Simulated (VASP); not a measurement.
# YPd3 (Pm-3m) in VASP: notebook

The runs below take YPd3 through single point, with r2SCAN.

Program: VASP 6.6.1. These are calculated values, not measurements. Logs are shortened: lines on timing, memory, paths and dates and some standing lists are left out, and cuts for length are marked.

## 1. The cell of the first run

Symmetry: Pm-3m, No. 221, cubic system. Conventional cell: a = 4.096 Å, b = 4.096 Å, c = 4.096 Å, α = 90.00°, β = 90.00°, γ = 90.00°. Within 3.8 Å of Y (site symmetry m-3m) lie 12 Pd at 2.90 Å. Within 3.8 Å of Pd (site symmetry 4/mmm) lie 4 Y at 2.90 Å and 8 Pd at 2.90 Å.

## 2. Single point, r2SCAN

The input, POSCAR:

```
YPd3
1.0
    4.0964243300      0.0000000000      0.0000000000
    0.0000000000      4.0964243300      0.0000000000
    0.0000000000      0.0000000000      4.0964243300
Y Pd
1 3
Direct
    0.0000000000      0.0000000000      0.0000000000
    0.0000000000      0.5000000000      0.5000000000
    0.5000000000      0.0000000000      0.5000000000
    0.5000000000      0.5000000000      0.0000000000
```

The input, INCAR.step1:

```
SYSTEM = YPd3
  PREC = Accurate
  ENCUT = 520
  ISMEAR = -1
  SIGMA = 0.1
  LREAL = .False.
  LASPH = .True.
  NELM = 60
  NBANDS = 28
  GGA = PE
  ALGO = Normal
  EDIFF = 1E-4
  LWAVE = .True.
  LCHARG = .False.
```

The input, INCAR.step2:

```
SYSTEM = YPd3
  PREC = Accurate
  ENCUT = 520
  EDIFF = 1E-7
  ISMEAR = -1
  SIGMA = 0.1
  LREAL = .False.
  LASPH = .True.
  NELM = 60
  ALGO = Normal
  ISIF = 2
  LWAVE = .False.
  LCHARG = .False.
  METAGGA = R2SCAN
  LMIXTAU = .True.
  NBANDS = 28
  ISTART = 1
```

The input, KPOINTS:

```
regular mesh
0
Gamma
  8 8 8
  0 0 0
```

Potentials or basis: VASP PAW PBE potentials, release 64 (Y_sv, Pd).

Launch:

```
> cat potpaw_PBE.64/Y_sv/POTCAR potpaw_PBE.64/Pd/POTCAR > POTCAR
> cp INCAR.step1 INCAR
> mpirun -np 1 vasp_std > vasp.out
> cp INCAR.step2 INCAR
> mpirun -np 1 vasp_std > vasp.out
```

OUTCAR:

```text
SYSTEM = YPd3
   PREC = Accurate
   ENCUT = 520
   EDIFF = 1E-7
   ISMEAR = -1
   LREAL = .False.
   LASPH = .True.
   NELM = 60
   ISIF = 2
   METAGGA = R2SCAN
   ISTART = 1

 ion  position               nearest neighbor table
   1  0.000  0.000  0.000-   2 2.90   3 2.90   4 2.90   2 2.90   3 2.90   2 2.90   4 2.90   2 2.90
                             3 2.90   4 2.90   3 2.90   4 2.90
   2  0.000  0.500  0.500-   1 2.90   3 2.90   4 2.90   1 2.90   4 2.90   1 2.90   3 2.90   1 2.90
                             3 2.90   4 2.90   4 2.90   3 2.90
   3  0.500  0.000  0.500-   1 2.90   2 2.90   4 2.90   1 2.90   4 2.90   2 2.90   4 2.90   4 2.90
                             1 2.90   2 2.90   1 2.90   2 2.90
   4  0.500  0.500  0.000-   1 2.90   2 2.90   3 2.90   2 2.90   3 2.90   1 2.90   3 2.90   3 2.90
                             1 2.90   2 2.90   2 2.90   1 2.90

  LATTYP: Found a simple cubic cell.
 ALAT       =     4.0964243300

  Lattice vectors:

 A1 = (   4.0964243300,   0.0000000000,   0.0000000000)
 A2 = (   0.0000000000,   4.0964243300,   0.0000000000)
 A3 = (   0.0000000000,   0.0000000000,   4.0964243300)

Analysis of symmetry for initial positions (statically):
=====================================================================
 Subroutine PRICEL returns:
 Original cell was already a primitive cell.

 Routine SETGRP: Setting up the symmetry group for a
 simple cubic supercell.

 Subroutine GETGRP returns: Found 48 space group operations
 (whereof 48 operations were pure point group operations)
 out of a pool of 48 trial point group operations.

The static configuration has the point symmetry O_h .

Analysis of symmetry for dynamics (positions and initial velocities):
=====================================================================
 Subroutine PRICEL returns:
 Original cell was already a primitive cell.

 Routine SETGRP: Setting up the symmetry group for a
 simple cubic supercell.

 Subroutine GETGRP returns: Found 48 space group operations
 (whereof 48 operations were pure point group operations)
 out of a pool of 48 trial point group operations.

The dynamic configuration has the point symmetry O_h .

 Subroutine INISYM returns: Found 48 space group operations
 (whereof 48 operations are pure point group operations),
 and found     1 'primitive' translations

----------------------------------------------------------------------------------------

                                     Primitive cell

  volume of cell :      68.7408

  direct lattice vectors                    reciprocal lattice vectors
     4.096424330  0.000000000  0.000000000     0.244115336  0.000000000  0.000000000
     0.000000000  4.096424330  0.000000000     0.000000000  0.244115336  0.000000000
     0.000000000  0.000000000  4.096424330     0.000000000  0.000000000  0.244115336

  length of vectors
     4.096424330  4.096424330  4.096424330     0.244115336  0.244115336  0.244115336

  position of ions in fractional coordinates (direct lattice)
     0.000000000  0.000000000  0.000000000
     0.000000000  0.500000000  0.500000000
     0.500000000  0.000000000  0.500000000
     0.500000000  0.500000000  0.000000000

  ion indices of the primitive-cell ions
   primitive index   ion index
                 1           1
                 2           2
                 3           3
                 4           4

----------------------------------------------------------------------------------------

 KPOINTS: regular mesh

Automatic generation of k-mesh.
 Grid dimensions read from file:
 generate k-points for:    8    8    8

 Generating k-lattice:

  Cartesian coordinates                     Fractional coordinates (reciprocal lattice)
     0.030514417  0.000000000  0.000000000     0.125000000  0.000000000  0.000000000
     0.000000000  0.030514417  0.000000000     0.000000000  0.125000000  0.000000000
     0.000000000  0.000000000  0.030514417     0.000000000  0.000000000  0.125000000

  Length of vectors
     0.030514417  0.030514417  0.030514417

  Shift w.r.t. Gamma in fractional coordinates (k-lattice)
     0.000000000  0.000000000  0.000000000

 Subroutine IBZKPT returns following result:
 ===========================================

 Found     35 irreducible k-points:

 Following reciprocal coordinates:
            Coordinates               Weight
  0.000000  0.000000  0.000000      1.000000
  0.125000  0.000000  0.000000      6.000000
  0.250000  0.000000  0.000000      6.000000
  0.375000  0.000000  0.000000      6.000000
  0.500000  0.000000  0.000000      3.000000
  0.125000  0.125000  0.000000     12.000000
[... 16 lines left out ...]
  0.375000  0.375000  0.125000     24.000000
  0.500000  0.375000  0.125000     24.000000
 [... further k-points ...]
   k-points           NKPTS =     35   k-points in BZ     NKDIM =     35   number of bands    NBANDS=     28
   number of dos      NEDOS =    301   number of ions     NIONS =      4
   total plane-waves  NPLWV =  27000
   dimension x,y,z NGX =    30 NGY =   30 NGZ =   30
   dimension x,y,z NGXF=    60 NGYF=   60 NGZF=   60
   ions per type =               1   3
   NGX,Y,Z   is equivalent  to a cutoff of  12.17, 12.17, 12.17 a.u.
   NGXF,Y,Z  is equivalent  to a cutoff of  24.35, 24.35, 24.35 a.u.
 SYSTEM =  YPd3
   PREC   = accura    normal or accurate (medium, high low for compatibility)
   ISTART =      1    job   : 0-new  1-cont  2-samecut
   ICHARG =      0    charge: 1-file 2-atom 10-const
   ISPIN  =      1    spin polarized calculation?
   LNONCOLLINEAR =      F non collinear calculations
   LSORBIT =      F    spin-orbit coupling
   LASPH  =      T    aspherical Exc in radial PAW
   ENCUT  =  520.0 eV  38.22 Ry    6.18 a.u.   7.62  7.62  7.62*2*pi/ulx,y,z
   NELM   =     60;   NELMIN=  2; NELMDL=  0     # of ELM steps
   EDIFF  = 0.1E-06   stopping-criterion for ELM
   LREAL  =      F    real-space projection
   EDIFFG = 0.1E-05   stopping-criterion for IOM
   NSW    =      0    number of steps for IOM
   IBRION =     -1    ionic relax: 0-MD 1-quasi-New 2-CG
   NFREE  =      0    steps in history (QN), initial steepest desc. (CG)
   ISIF   =      2    stress and relaxation
   ISYM   =      2    0-nonsym 1-usesym 2-fastsym
   POTIM  = 0.5000    time-step for ionic-motion
   TEBEG  =    0.0;   TEEND  =   0.0 temperature during run
   PSTRESS=    0.0 pullay stress
   NELECT =      41.0000    total number of electrons
   NUPDOWN=      -1.0000    fix difference up-down
   EMIN   =  10.00;   EMAX   =-10.00  energy-range for DOS
   EFERMI =   0.00;   METHOD = LEGACY
   ISMEAR =    -1;   SIGMA  =   0.10  broadening in eV -4-tet -1-fermi 0-gaus
   EFERMI_NEDOS =   21; number of points for ismear=-14 and -15
   IALGO  =     38    algorithm
   IMIX   =      4    mixing-type and parameters
     AMIX     =   0.40;   BMIX     =  1.00
     AMIX_MAG =   1.60;   BMIX_MAG =  1.00
  volume/ion in A,a.u.               =      17.19       115.97
  Fermi-wavevector in a.u.,A,eV,Ry     =   1.378049  2.604134 25.837705  1.899018
  Thomas-Fermi vector in A             =   2.503146
   LORBIT       =      0    0 simple, 1 ext, 2 COOP (PROOUT), +10 PAW based schemes
   METAGGA = R2SCAN    functional components
   LHFCALC =     F    Hartree Fock is set to
   AEXX    =    0.0000 exact exchange contribution
   IVDW    =     0    specifies the selected vdW correction
   LEPSILON=     F    determine dielectric tensor
   LRPA    =     F    only Hartree local field effects (RPA)
 non-spin polarized calculation
  energy-cutoff  :      520.00
  volume of cell :       68.74
 maximum number of plane-waves:      1863
   NGX = 15   NGY = 15   NGZ = 15

 number of electron      41.0000023 magnetization

 Free energy of the ion-electron system (eV)
  ---------------------------------------------------
  ext. energy  EPLUGINS =         0.00000000
  ---------------------------------------------------
  free energy    TOTEN  =       -92.74021230 eV

  energy without entropy =      -92.68880983  energy(sigma->0) =      -92.71451106

 E-fermi :   7.6583     XC(G=0): -13.1388

 val. band max:        7.5703043736   @ k =   0.5000   0.0000   0.0000
 cond. band min:       7.7704743624   @ k =   0.5000   0.3750   0.2500
 fundamental gap:      0.2001699888
 Fermi energy:         7.6583460284

 k-point     1 :       0.0000    0.0000    0.0000
  band No.  band energies     occupation
      1     -35.7065      2.00000
      2     -15.0847      2.00000
      3     -15.0847      2.00000
      4     -15.0847      2.00000
      5       1.2761      2.00000
      6       2.7373      2.00000
[... 20 lines left out ...]
     27      13.7529      0.00000
     28      13.7529      0.00000

 k-point     2 :       0.1250    0.0000    0.0000
  band No.  band energies     occupation
      1     -35.7055      2.00000
      2     -15.1049      2.00000
      3     -15.0867      2.00000
      4     -15.0867      2.00000
      5       1.4719      2.00000
      6       2.8434      2.00000
[... 20 lines left out ...]
     27      13.9842      0.00000
     28      13.9842      0.00000

 k-point     3 :       0.2500    0.0000    0.0000
  band No.  band energies     occupation
      1     -35.7030      2.00000
      2     -15.1531      2.00000
      3     -15.0914      2.00000
      4     -15.0914      2.00000
      5       2.0254      2.00000
      6       3.1137      2.00000
[... 20 lines left out ...]
     27      14.8032      0.00000
     28      14.8032      0.00000

 k-point     4 :       0.3750    0.0000    0.0000
  band No.  band energies     occupation
      1     -35.7005      2.00000
      2     -15.2007      2.00000
      3     -15.0962      2.00000
      4     -15.0962      2.00000
      5       2.8001      2.00000
      6       3.4179      2.00000
[... 20 lines left out ...]
     27      15.9874      0.00000
     28      15.9874      0.00000

 k-point     5 :       0.5000    0.0000    0.0000
  band No.  band energies     occupation
      1     -35.6995      2.00000
      2     -15.2202      2.00000
      3     -15.0981      2.00000
      4     -15.0981      2.00000
      5       3.2880      2.00000
      6       3.5863      2.00000
[... 20 lines left out ...]
     27      16.0460      0.00000
     28      16.8365      0.00000

 k-point     6 :       0.1250    0.1250    0.0000
  band No.  band energies     occupation
      1     -35.7045      2.00000
      2     -15.1112      2.00000
      3     -15.1007      2.00000
      4     -15.0886      2.00000
      5       1.6600      2.00000
      6       2.9613      2.00000
[... 463 lines left out ...]
      5       3.2506      2.00000
      6       3.7418      2.00000
[... 20 lines left out ...]
     27      14.7564      0.00000
     28      15.7026      0.00000

 k-point    22 :       0.5000    0.2500    0.1250
  band No.  band energies     occupation
      1     -35.6971      2.00000
      2     -15.2008      2.00000
      3     -15.1447      2.00000
      4     -15.1125      2.00000
      5       3.5642      2.00000
      6       3.8117      2.00000
[... 20 lines left out ...]
     27      15.1506      0.00000
     28      15.3077      0.00000

 k-point    23 :       0.3750    0.3750    0.1250
  band No.  band energies     occupation
      1     -35.6964      2.00000
      2     -15.1826      2.00000
      3     -15.1716      2.00000
      4     -15.1143      2.00000
      5       3.5171      2.00000
      6       3.9164      2.00000
[... 20 lines left out ...]
     27      14.3718      0.00000
     28      14.9488      0.00000

 k-point    24 :       0.5000    0.3750    0.1250
  band No.  band energies     occupation
      1     -35.6958      2.00000
      2     -15.1901      2.00000
      3     -15.1737      2.00000
      4     -15.1154      2.00000
      5       3.7125      2.00000
      6       3.8492      2.00000
[... 20 lines left out ...]
     27      14.4901      0.00000
     28      14.5607      0.00000

 [... further k-points ...]

------------------------ aborting loop because EDIFF is reached ----------------------------------------

  FORCE on cell =-STRESS in cart. coord.  units (eV):
  Direction    XX          YY          ZZ          XY          YZ          ZX
  --------------------------------------------------------------------------------------
  -------------------------------------------------------------------------------------
  Total        0.1207544      0.1207544      0.1207544      0.0000000      0.0000000     -0.0000000
  in kB        2.8144826      2.8144826      2.8144826      0.0000000      0.0000000     -0.0000000
  external PRESSURE =       2.8144826 kB  Pullay stress =       0.0000000 kB

 VOLUME and BASIS-vectors are now :
 -----------------------------------------------------------------------------
  energy-cutoff  :      520.00
  volume of cell :       68.74
      direct lattice vectors                 reciprocal lattice vectors
     4.096424330  0.000000000  0.000000000     0.244115336  0.000000000  0.000000000
     0.000000000  4.096424330  0.000000000     0.000000000  0.244115336  0.000000000
     0.000000000  0.000000000  4.096424330     0.000000000  0.000000000  0.244115336

 POSITION                                       TOTAL-FORCE (eV/Angst)
 -----------------------------------------------------------------------------------
      0.00000      0.00000      0.00000         0.000000      0.000000      0.000000
      0.00000      2.04821      2.04821         0.000000      0.000000      0.000000
      2.04821      0.00000      2.04821         0.000000      0.000000      0.000000
      2.04821      2.04821      0.00000         0.000000      0.000000      0.000000
 -----------------------------------------------------------------------------------
    total drift:                                0.000000      0.000000     -0.000000

  FREE ENERGIE OF THE ION-ELECTRON SYSTEM (eV)
  ---------------------------------------------------
  free  energy   TOTEN  =       -92.7402122976 eV

  energy  without entropy=      -92.6888098321  energy(sigma->0) =      -92.71451106
```

Run time: 4.3 min. Hardware: 1 thread of Intel Xeon Platinum 8259CL at 2.50GHz (Skylake/Cascade Lake), shared host; peak memory 0.22 GiB.

What came out:

- Free energy: -92.7402 eV
- Pressure: 0.3 GPa
- Band gap on the k mesh: zero (an odd number of electrons rules out a gap without spin polarisation)

Caveat: the PAW data sets were made with another functional, which shifts forces and pressure a little.

[end of part 1 of 2]
